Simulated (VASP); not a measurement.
## A VASP 6.6.1 single-point calculation on LaP

INCAR

```
LCHARG = .FALSE.
LWAVE = .FALSE.
LASPH = .TRUE.
NELM = 61
NBANDS = 15
PREC = Accurate
NSW = 0
IBRION = -1
LREAL = .FALSE.
GGA = PE
NELECT = 16.5
ISIF = 2
ENCUT = 520
EDIFF = 1E-7
SIGMA = 0.02
ISMEAR = -1
```

KPOINTS

```
KPOINTS created by Atomic Simulation Environment
0
Gamma
8 8 8
0 0 0
```

POSCAR

```
La P
 1.0000000000000000
     0.0000000000000000    2.8661272265000002    3.0374387733999999
     2.8661272265000002    0.0000000000000000    3.0374387733999999
     2.8661272265000002    2.8661272265000002    0.0000000000000000
 La  P
   1   1
Cartesian
  0.0000000000000000  0.0000000000000000  0.0000000000000000
  2.8661272265000002  2.8661272265000002  3.0374387733999999
```

The recommended PBE PAW datasets give the neutral cell 16 valence electrons.

Command

```
mpirun -np 1 vasp_std
```

Question: Predict the outcome of this run.

Answer: It converged. Results: pressure 24.7 GPa.

OSZICAR

```
N       E                     dE             d eps       ncg     rms          rms(c)
DAV:   1     0.134736624380E+03    0.13474E+03   -0.58823E+03  1770   0.145E+03
DAV:   2     0.574966575043E+01   -0.12899E+03   -0.11678E+03  2177   0.210E+02
DAV:   3    -0.889180420961E+01   -0.14641E+02   -0.13802E+02  2691   0.106E+02
DAV:   4    -0.952656360770E+01   -0.63476E+00   -0.63263E+00  3086   0.185E+01
DAV:   5    -0.955068465811E+01   -0.24121E-01   -0.24113E-01  2478   0.295E+00    0.486E+00
DAV:   6    -0.919122950996E+01    0.35946E+00   -0.11786E+00  2359   0.449E+00    0.324E+00
DAV:   7    -0.918293846075E+01    0.82910E-02   -0.18218E-01  3034   0.284E+00    0.173E+00
DAV:   8    -0.918929519221E+01   -0.63567E-02   -0.63180E-02  2851   0.241E+00    0.328E-01
DAV:   9    -0.918814549366E+01    0.11497E-02   -0.66171E-03  3197   0.820E-01    0.239E-01
DAV:  10    -0.918792278676E+01    0.22271E-03   -0.40689E-03  3076   0.635E-01    0.582E-02
DAV:  11    -0.918785929741E+01    0.63489E-04   -0.10402E-03  3113   0.260E-01    0.234E-02
DAV:  12    -0.918785044066E+01    0.88567E-05   -0.10851E-04  2929   0.821E-02    0.599E-03
DAV:  13    -0.918785060937E+01   -0.16871E-06   -0.41706E-06  2832   0.202E-02    0.264E-03
DAV:  14    -0.918785033021E+01    0.27916E-06   -0.12916E-06  3080   0.799E-03    0.688E-04
DAV:  15    -0.918785031635E+01    0.13864E-07   -0.41216E-08  1641   0.226E-03
   1 F= -.91878503E+01 E0= -.91869365E+01  d E =-.182764E-02
```

The cell is charged and sits in a uniform background.

On sound settings PBE gives a gap of -0.19 eV on its mesh and a pressure of 9.7 GPa for the intended cell.

Time and hardware: the VASP run behind this (2 atoms in its input) needed 43 s (wall time) on one MPI rank of Intel Xeon Platinum 8488C. The host was shared with other jobs, which can slow a run.
